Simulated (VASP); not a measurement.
## La2O3: formation energy of a point defect

Wanted: what a point defect costs in La2O3 and how the lattice relaxes round it. The start is a computed cell from the Materials Project.

Calculated with VASP 6.6.1; PBEsol; plane waves and PAW (La, O).

Most raw output is cut from this account.

### 1. Set-up

The structure is trigonal, space group P-3m1 (No. 164). The conventional cell has a = 3.931 Å, b = 3.931 Å, c = 6.112 Å, α = 90.00°, β = 90.00°, γ = 120.00°. La has 7 O at 2.36 to 2.72 Å nearest. Nearest to O lie 6 La at 2.72 Å. Nearest to O lie 4 La at 2.36 to 2.44 Å. Farther neighbours and most contacts between anions are not listed.

As a file:

```cif
data_structure
_symmetry_space_group_name_H-M 'P-3m1'
_symmetry_Int_Tables_number 164
_cell_length_a 3.9308
_cell_length_b 3.9308
_cell_length_c 6.1120
_cell_angle_alpha 90.000
_cell_angle_beta 90.000
_cell_angle_gamma 120.000
_cell_volume 81.78
loop_
_atom_site_label
_atom_site_type_symbol
_atom_site_symmetry_multiplicity
_atom_site_Wyckoff_symbol
_atom_site_fract_x
_atom_site_fract_y
_atom_site_fract_z
_atom_site_occupancy
La1 La 2 d 0.33333 0.66667 0.24624 1
O1 O 1 a 0.00000 0.00000 0.00000 1
O2 O 2 d 0.33333 0.66667 0.64589 1
```

### 2. Relaxing the host crystal

First cell and atoms are relaxed at a raised cutoff, so that later runs start from this functional's own cell.

Contents of INCAR:

```
SYSTEM = La2O3
PREC = Accurate
ENCUT = 520
EDIFF = 1E-06
NELM = 120
ISMEAR = 0
SIGMA = 0.05
LREAL = .FALSE.
ALGO = Normal
GGA = PS
NBANDS = 26
LASPH = .TRUE.
LORBIT = 11
LWAVE = .FALSE.
LCHARG = .FALSE.
KPAR = 8
IBRION = 2
NSW = 40
ISIF = 3
EDIFFG = -0.02
POTIM = 0.4
```

Contents of POSCAR:

```
La2O3
1.0
    3.9307778780      0.0000000000      0.0000000000
   -1.9653889390      3.4041534990      0.0000000000
    0.0000000000      0.0000000000      6.1119535200
La O
2 3
Direct
    0.3333333333      0.6666666667      0.2462356800
    0.6666666667      0.3333333333      0.7537643200
    0.0000000000      0.0000000000      0.0000000000
    0.3333333333      0.6666666667      0.6458906500
    0.6666666667      0.3333333333      0.3541093500
```

Contents of KPOINTS:

```
Automatic mesh
0
Gamma
6 6 3
0 0 0
```

Potentials, in the order of the species: La and O (PBE family, release 64).

Run with:

```
$ mpirun -np 8 vasp_std
```

It took 99 s on 8 MPI ranks of Intel Xeon Platinum 8375C at 2.90GHz (Ice Lake), shared host; peak memory 2 GiB; 13 min of CPU time.

The gap is read on the k-mesh alone, so it is an upper bound where the band edges lie off the mesh. The PAW data sets were made with PBE, which is usual practice but a small mismatch for other functionals. The run keeps the 12 symmetry operations of its start, so it cannot find a distortion of lower symmetry.

The steps of the relaxation:

| step | energy less that of the first step (eV) | largest force (eV/Å) | pressure (GPa) | volume (Å³) |
| --- | --- | --- | --- | --- |
| 1 | 0.0000 | 0.1000 | -3.19 | 81.78 |
| 2 | -0.0098 | 0.2789 | 2.26 | 78.73 |
| 3 | -0.0189 | 0.1194 | -0.06 | 79.96 |
| 4 | -0.0199 | 0.0370 | -0.02 | 79.84 |
| 5 | -0.0200 | 0.0118 | 0.00 | 79.77 |
| 6 | -0.0200 | 0.0139 | -0.03 | 79.77 |
| 7 | -0.0200 | 0.0213 | 0.01 | 79.75 |
| 8 | -0.0200 | 0.0169 | 0.02 | 79.76 |

```csv
"conventional cell, symmetrised",before,after,change
a (Å),3.931,3.900,-0.8 %
b (Å),3.931,3.900,-0.8 %
c (Å),6.112,6.055,-0.9 %
volume (Å³/atom),16.36,15.95,-2.5 %
```

The relaxed structure:

```cif
data_structure
_symmetry_space_group_name_H-M 'P 1'
_symmetry_Int_Tables_number 1
_cell_length_a 3.9003
_cell_length_b 3.9003
_cell_length_c 6.0545
_cell_angle_alpha 90.000
_cell_angle_beta 90.000
_cell_angle_gamma 120.000
_cell_volume 79.76
loop_
_atom_site_label
_atom_site_type_symbol
_atom_site_fract_x
_atom_site_fract_y
_atom_site_fract_z
_atom_site_occupancy
La1 La 0.33333 0.66667 0.24546 1
La2 La 0.66667 0.33333 0.75454 1
O3 O 0.00000 0.00000 0.00000 1
O4 O 0.33333 0.66667 0.64545 1
O5 O 0.66667 0.33333 0.35455 1
```

A gap read on the k-mesh alone can miss the band edges.

This step gave:

```
electronic cycles                               : 60
electrons                                       : 40
free energy (TOTEN)                             : -43.71 eV
Fermi energy                                    : 6.325 eV
labelled metallic, from the levels on this mesh : no
gap on the k-mesh                               : 3.869 eV
least direct gap on the k-mesh                  : 3.869 eV
```

The run ended after 8 ionic steps, 0.020 eV below its first step, once forces and stress met EDIFFG = -0.02.

### 3. Screening in the host

Charged cells interact with their images through the host's screening, so the correction needs its dielectric constant.

Contents of INCAR:

```
SYSTEM = La2O3
PREC = Accurate
ENCUT = 400
EDIFF = 1E-08
NELM = 120
ISMEAR = 0
SIGMA = 0.05
LREAL = .FALSE.
ALGO = Normal
GGA = PS
NBANDS = 26
LASPH = .TRUE.
LWAVE = .FALSE.
LCHARG = .FALSE.
KPAR = 8
LEPSILON = .TRUE.
IBRION = 8
NSW = 1
```

Contents of POSCAR:

```
La2O3
1.0
    3.9002586149      0.0000000000      0.0000000000
   -1.9501293075      3.3777230419      0.0000000000
    0.0000000000      0.0000000000      6.0545344854
La O
2 3
Direct
    0.3333333333      0.6666666667      0.2454637612
    0.6666666667      0.3333333333      0.7545362388
    0.0000000000      0.0000000000      0.0000000000
    0.3333333333      0.6666666667      0.6454549948
    0.6666666667      0.3333333333      0.3545450052
```

Contents of KPOINTS:

```
Automatic mesh
0
Gamma
7 7 4
0 0 0
```

Run with:

```
$ mpirun -np 8 vasp_std
```

Wall time 18 min (8 MPI ranks); peak memory 4.3 GiB.

Energies printed during the response cycles are not total energies of the cell.

This step gave:

* pressure of the cell: -3.791 GPa
* largest force of the cell: 0.02279 eV/Å
* Fermi energy: 6.330 eV
* gap on the k-mesh: 3.891 eV
* least direct gap on the k-mesh: 4.028 eV

Electronic dielectric tensor with local fields:

```
4.88 0.00 0.00
0.00 4.88 0.00
0.00 0.00 4.81
```

Ionic part of the static dielectric tensor:

```
21.32  0.00  0.00
 0.00 21.32  0.00
 0.00  0.00 22.00
```

Born effective charge (e), principal values of the symmetric part by kind of site:

```
atom  atoms with these values    low  middle   high   mean
 La1                        2   3.85    4.21   4.21   4.09
  O3                        1  -2.72   -2.72  -2.58  -2.68
  O4                        2  -2.85   -2.85  -2.55  -2.75
```

In full for La1:

```
4.21 0.00 0.00
0.00 4.21 0.00
0.00 0.00 3.85
```

Infrared lines, with heights relative to the strongest:

| position (cm⁻¹) | lines merged | squared mode dipole, relative |
| --- | --- | --- |
| 104 | 2 | 0.0 |
| 186 | 2 | 100 |
| 192 | 1 | 0.0 |
| 195 | 1 | 65 |
| 362 | 2 | 71 |
| 391 | 1 | 0.0 |
| 397 | 2 | 0.0 |
| 437 | 1 | 6.1 |

The electrons screen with a mean of 4.86 and the ions add 21.55; the sum enters the correction.

### 4. The supercell without the defect

System of this step: La2O3. The cell holds 60 atoms: 24 La and 36 O. Its edges and angles: a = 9.072 Å, b = 9.072 Å, c = 21.606 Å, α = 124.1°, β = 124.1°, γ = 96.3°. It derives from La2O3.

The same cell, mesh and cutoff without the defect give the energy to subtract and, in a gapped host, the band edges to count from, so that most errors cancel.

Contents of INCAR:

```
SYSTEM = La2O3
PREC = Normal
ENCUT = 400
EDIFF = 1E-05
NELM = 120
ISMEAR = 0
SIGMA = 0.05
LREAL = Auto
ALGO = Fast
GGA = PS
NBANDS = 288
LASPH = .TRUE.
LORBIT = 11
LWAVE = .FALSE.
LCHARG = .FALSE.
KPAR = 4
NCORE = 2
```

Contents of POSCAR:

```
La2O3
1.0
   -5.8503879224      3.3777230419      6.0545344854
    5.8503879224     -3.3777230419      6.0545344854
    5.8503879222     10.1331691257    -18.1636034562
La O
24 36
Direct
    0.4560652139      0.2893985473      0.1666666667
    0.9560652139      0.7893985473      0.1666666667
    0.9560652139      0.2893985473      0.3333333333
    0.4560652140      0.7893985473      0.3333333333
    0.4560652139      0.2893985473      0.5000000000
    0.9560652139      0.7893985473      0.5000000000
    0.9560652139      0.2893985473      0.6666666667
    0.4560652139      0.7893985473      0.6666666667
    0.4560652139      0.2893985473      0.8333333333
    0.9560652140      0.7893985473      0.8333333333
    0.9560652140      0.2893985473      0.0000000000
    0.4560652140      0.7893985473      0.0000000000
    0.5439347860      0.7106014528      0.1666666667
    0.0439347861      0.2106014528      0.1666666667
    0.0439347861      0.7106014528      0.3333333333
    0.5439347860      0.2106014528      0.3333333333
    0.5439347860      0.7106014528      0.5000000000
    0.0439347860      0.2106014528      0.5000000000
    0.0439347860      0.7106014528      0.6666666667
    0.5439347860      0.2106014528      0.6666666667
    0.5439347860      0.7106014528      0.8333333333
    0.0439347861      0.2106014528      0.8333333333
    0.0439347860      0.7106014528      0.0000000000
    0.5439347860      0.2106014528      0.0000000000
    0.0000000000      0.0000000000      0.0000000000
    0.5000000000      0.5000000000      0.0000000000
    0.5000000000      0.0000000000      0.1666666667
    0.0000000000      0.5000000000      0.1666666667
    0.0000000000      0.0000000000      0.3333333333
    0.5000000000      0.5000000000      0.3333333333
    0.5000000000      0.0000000000      0.5000000000
    0.0000000000      0.5000000000      0.5000000000
    0.0000000000      0.0000000000      0.6666666667
    0.5000000000      0.5000000000      0.6666666667
    0.5000000000      0.0000000000      0.8333333333
    0.0000000000      0.5000000000      0.8333333333
    0.6560608307      0.4893941641      0.1666666667
    0.1560608308      0.9893941641      0.1666666667
    0.1560608308      0.4893941641      0.3333333333
    0.6560608307      0.9893941641      0.3333333333
    0.6560608307      0.4893941641      0.5000000000
    0.1560608307      0.9893941641      0.5000000000
    0.1560608307      0.4893941641      0.6666666667
    0.6560608307      0.9893941641      0.6666666667
    0.6560608308      0.4893941641      0.8333333333
    0.1560608307      0.9893941641      0.8333333333
    0.1560608308      0.4893941641      0.0000000000
    0.6560608307      0.9893941641      0.0000000000
    0.3439391692      0.5106058360      0.1666666667
    0.8439391692      0.0106058360      0.1666666667
    0.8439391692      0.5106058360      0.3333333333
    0.3439391692      0.0106058360      0.3333333333
    0.3439391692      0.5106058360      0.5000000000
    0.8439391692      0.0106058360      0.5000000000
    0.8439391692      0.5106058360      0.6666666667
    0.3439391692      0.0106058360      0.6666666667
    0.3439391693      0.5106058360      0.8333333333
    0.8439391693      0.0106058360      0.8333333333
    0.8439391692      0.5106058360      0.0000000000
    0.3439391692      0.0106058360      0.0000000000
```

Contents of KPOINTS:

```
Automatic mesh
0
Gamma
2 2 2
0 0 0
```

Run with:

```
$ mpirun -np 8 vasp_std
```

It took 26 min on 8 MPI ranks.

The run was stopped at its time limit, so it gives no result of its own.

### 5. Results

```yaml
result: none
```

**Reading.** The session ends without its result: «perfect supercell» met its time limit.

[Lines on the potential files, build, host, timing and source positions are cut from VASP's logs without a mark.]

[Logs are printed without paths, hosts, clocks, repeated set-up lines and the standing remarks that a program may print on its own settings, such as how far it seeks lower states.]

[Hosts, paths, dates, database ids (printed as entryN), source tags and the programs' standing remarks are cut or masked in the printed files.]

[In band tables of VASP the shares of atoms and orbitals are scaled to a sum of 1 inside the atoms' spheres.]

[Runs that stopped without an error message from VASP are left out.]
